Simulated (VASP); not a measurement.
# GeB18N17 (a cell with a defect) in VASP: a series of runs, part 2 of 2

VASP 6.6.1. The steps go on from the part before.

## Step 3: Single point, PBE

INCAR

```
PREC = Accurate ; ENCUT = 520
EDIFF = 1E-6 ; ISMEAR = -1
SIGMA = 0.01 ; LREAL = Auto
LASPH = T ; NELM = 100
ALGO = Fast ; ISIF = 2
LWAVE = F ; LCHARG = T
GGA = PE ; LELF = T
LVHAR = T ; NELECT = 154.0
NBANDS = 100
```

KPOINTS

```
Automatic mesh
0
Gamma
  3 3 3
```

POSCAR

```
GeB18N17
1.0
    7.5049186035      0.0000000000      0.0000000000
   -3.7524593018      6.4994501639      0.0000000000
    0.0000000000      0.0000000000      7.3693201700
B Ge N
18 1 17
Direct
    0.2645476818      0.1322738409      0.7500000000
    0.2231105090      0.4462210181      0.7500000000
    0.2231105090      0.7768894910      0.7500000000
    0.5556317345      0.1112634689      0.7500000000
    0.5556317345      0.4443682655      0.7500000000
    0.5537789819      0.7768894910      0.7500000000
    0.8677261591      0.1322738409      0.7500000000
    0.8887365311      0.4443682655      0.7500000000
    0.8677261591      0.7354523182      0.7500000000
    0.1106863582      0.2213727163      0.2500000000
    0.1109425755      0.5554712878      0.2500000000
    0.1106863582      0.8893136418      0.2500000000
    0.4441001104      0.2220500552      0.2500000000
    0.4445287122      0.5554712878      0.2500000000
    0.4445287122      0.8890574245      0.2500000000
    0.7779499448      0.2220500552      0.2500000000
    0.7779499448      0.5558998896      0.2500000000
    0.7786272837      0.8893136418      0.2500000000
    0.0000000000      0.0000000000      0.7500000000
    0.0016054543      0.3455359372      0.7500000000
    0.0016054543      0.6560695172      0.7500000000
    0.3439304828     -0.0016054543      0.7500000000
    0.3439304828      0.3455359372      0.7500000000
    0.3333333333      0.6666666667      0.7500000000
    0.6544640628     -0.0016054543      0.7500000000
    0.6666666667      0.3333333333      0.7500000000
    0.6544640628      0.6560695172      0.7500000000
    0.0000000000      0.0000000000      0.2500000000
    0.0000232327      0.3333480610      0.2500000000
    0.0000232327      0.6666751717      0.2500000000
    0.3333248283     -0.0000232327      0.2500000000
    0.3333248283      0.3333480610      0.2500000000
    0.3333333333      0.6666666667      0.2500000000
    0.6666519390     -0.0000232327      0.2500000000
    0.6666666667      0.3333333333      0.2500000000
    0.6666519390      0.6666751717      0.2500000000
```

Potentials or basis: VASP PAW PBE potentials, release 64 (B, Ge_d, N).

The run is started by

```console
> cat potpaw_PBE.64/B/POTCAR potpaw_PBE.64/Ge_d/POTCAR potpaw_PBE.64/N/POTCAR > POTCAR
> mpirun -np 1 vasp_std > vasp.out
```

It took 4.4 min on 1 thread of Intel Xeon Platinum 8488C (Sapphire Rapids), shared host; peak memory 0.48 GiB.

Results (log left out):

```yaml
Free_energy: -295.8578 eV
Largest_force: 0.057 eV/Å
Band_gap_on_the_k_mesh: 1.19 eV, indirect (least direct gap 1.28 eV)
```

Forces on the atoms (eV/Å):
```
B   -0.050 -0.029  0.000
B    0.000 -0.013  0.000
B   -0.012  0.007  0.000
B    0.000  0.011  0.000
B    0.010 -0.006  0.000
B    0.012  0.007  0.000
B    0.050 -0.029  0.000
B   -0.010 -0.006  0.000
B    0.000  0.057  0.000
B    0.000  0.001  0.000
B    0.001  0.001  0.000
B    0.000  0.000  0.000
B    0.001  0.000  0.000
B   -0.001  0.001  0.000
B    0.000 -0.002  0.000
B   -0.001  0.000  0.000
B    0.000 -0.001  0.000
B    0.000  0.000  0.000
Ge   0.000  0.000  0.000
N    0.015  0.000  0.000
N    0.007  0.013  0.000
N   -0.008 -0.013  0.000
N   -0.015  0.000  0.000
N    0.000  0.000  0.000
N    0.008 -0.013  0.000
N    0.000  0.000  0.000
N   -0.007  0.013  0.000
N    0.000  0.000  0.000
N   -0.001 -0.001  0.000
N   -0.001  0.000  0.000
N    0.000  0.001  0.000
N    0.001 -0.001  0.000
N    0.000  0.000  0.000
N    0.000  0.001  0.000
N    0.000  0.000  0.000
N    0.001  0.000  0.000
```

Levels at points of the mesh, in eV from the valence-band top:
```csv
k point,band 73,band 74,band 75,band 76,band 77,band 78,band 79,band 80,band 81,band 82
"(0.00, 0.00, 0.00)",-3.24,-2.49,-0.32,-0.32,0.00,1.34,1.34,1.80,2.18,2.18
```

Caveat: the cell carries a net charge on a neutralising background, which shifts energy and pressure; the cell is charged against a uniform background, so pressure and absolute levels hang on convention.

## Step 4: Single point, PBE

INCAR

```
PREC = Accurate
ENCUT = 520
EDIFF = 1E-6
ISMEAR = -1
SIGMA = 0.01
LREAL = Auto
LASPH = T
NELM = 100
ALGO = Fast
ISIF = 2
LWAVE = F
LCHARG = F
GGA = PE
NELECT = 154.0
NBANDS = 100
```

KPOINTS is that of step 3.

POSCAR

```
GeB18N17
1.0
    7.5049186035      0.0000000000      0.0000000000
   -3.7524593018      6.4994501639      0.0000000000
    0.0000000000      0.0000000000      7.3693201700
B Ge N
18 1 17
Direct
    0.2222222222      0.1111111111      0.7500000000
    0.2222222222      0.4444444444      0.7500000000
    0.2222222222      0.7777777778      0.7500000000
    0.5555555556      0.1111111111      0.7500000000
    0.5555555556      0.4444444444      0.7500000000
    0.5555555556      0.7777777778      0.7500000000
    0.8888888889      0.1111111111      0.7500000000
    0.8888888889      0.4444444444      0.7500000000
    0.8888888889      0.7777777778      0.7500000000
    0.1111111111      0.2222222222      0.2500000000
    0.1111111111      0.5555555556      0.2500000000
    0.1111111111      0.8888888889      0.2500000000
    0.4444444444      0.2222222222      0.2500000000
    0.4444444444      0.5555555556      0.2500000000
    0.4444444444      0.8888888889      0.2500000000
    0.7777777778      0.2222222222      0.2500000000
    0.7777777778      0.5555555556      0.2500000000
    0.7777777778      0.8888888889      0.2500000000
    0.0000000000      0.0000000000      0.7500000000
    0.0000000000      0.3333333333      0.7500000000
    0.0000000000      0.6666666667      0.7500000000
    0.3333333333      0.0000000000      0.7500000000
    0.3333333333      0.3333333333      0.7500000000
    0.3333333333      0.6666666667      0.7500000000
    0.6666666667      0.0000000000      0.7500000000
    0.6666666667      0.3333333333      0.7500000000
    0.6666666667      0.6666666667      0.7500000000
    0.0000000000      0.0000000000      0.2500000000
    0.0000000000      0.3333333333      0.2500000000
    0.0000000000      0.6666666667      0.2500000000
    0.3333333333      0.0000000000      0.2500000000
    0.3333333333      0.3333333333      0.2500000000
    0.3333333333      0.6666666667      0.2500000000
    0.6666666667      0.0000000000      0.2500000000
    0.6666666667      0.3333333333      0.2500000000
    0.6666666667      0.6666666667      0.2500000000
```

The run is started by

```console
> cat potpaw_PBE.64/B/POTCAR potpaw_PBE.64/Ge_d/POTCAR potpaw_PBE.64/N/POTCAR > POTCAR
> mpirun -np 1 vasp_std > vasp.out
```

Run time: 4.3 min. Hardware: 1 thread of Intel Xeon Platinum 8488C (Sapphire Rapids), shared host; peak memory 0.48 GiB.

The run converged. Its results:

| Property | Result |
| --- | --- |
| Free energy | -286.3602 eV |
| Largest force | 25.414 eV/Å |
| Band gap on the k mesh | 1.99 eV, indirect (least direct gap 2.13 eV) |

Forces on the atoms (eV/Å):
```
B    22.009  12.707   0.000
B     0.000  -0.175   0.000
B    -0.152   0.088   0.000
B     0.000  -0.622   0.000
B    -0.539   0.311   0.000
B     0.152   0.088   0.000
B   -22.009  12.707   0.000
B     0.539   0.311   0.000
B     0.000 -25.414   0.000
B     0.000  -0.173   0.000
B    -0.043  -0.025   0.000
B    -0.150   0.087   0.000
B    -0.068  -0.039   0.000
B     0.043  -0.025   0.000
B     0.000   0.050   0.000
B     0.068  -0.039   0.000
B     0.000   0.078   0.000
B     0.150   0.087   0.000
Ge    0.000   0.000   0.000
N    -1.177   1.428   0.000
N     0.648  -1.733   0.000
N     1.825   0.305   0.000
N     1.177   1.428   0.000
N     0.000   0.000   0.000
N    -1.825   0.305   0.000
N     0.000   0.000   0.000
N    -0.648  -1.733   0.000
N     0.000   0.000   0.000
N    -0.034   0.047   0.000
N     0.024  -0.053   0.000
N     0.058   0.006   0.000
N     0.034   0.047   0.000
N     0.000   0.000   0.000
N    -0.058   0.006   0.000
N     0.000   0.000   0.000
N    -0.024  -0.053   0.000
```

Levels at points of the mesh, in eV from the valence-band top:
| k point | band 75 | band 76 | band 77 | band 78 | band 79 | band 80 |
| --- | --- | --- | --- | --- | --- | --- |
| (0.00, 0.00, 0.00) | -0.27 | -0.27 | 0.00 | 2.13 | 2.13 | 2.70 |

Caveat: the cell carries a net charge on a neutralising background, which shifts energy and pressure; the cell is charged against a uniform background, so pressure and absolute levels hang on convention.
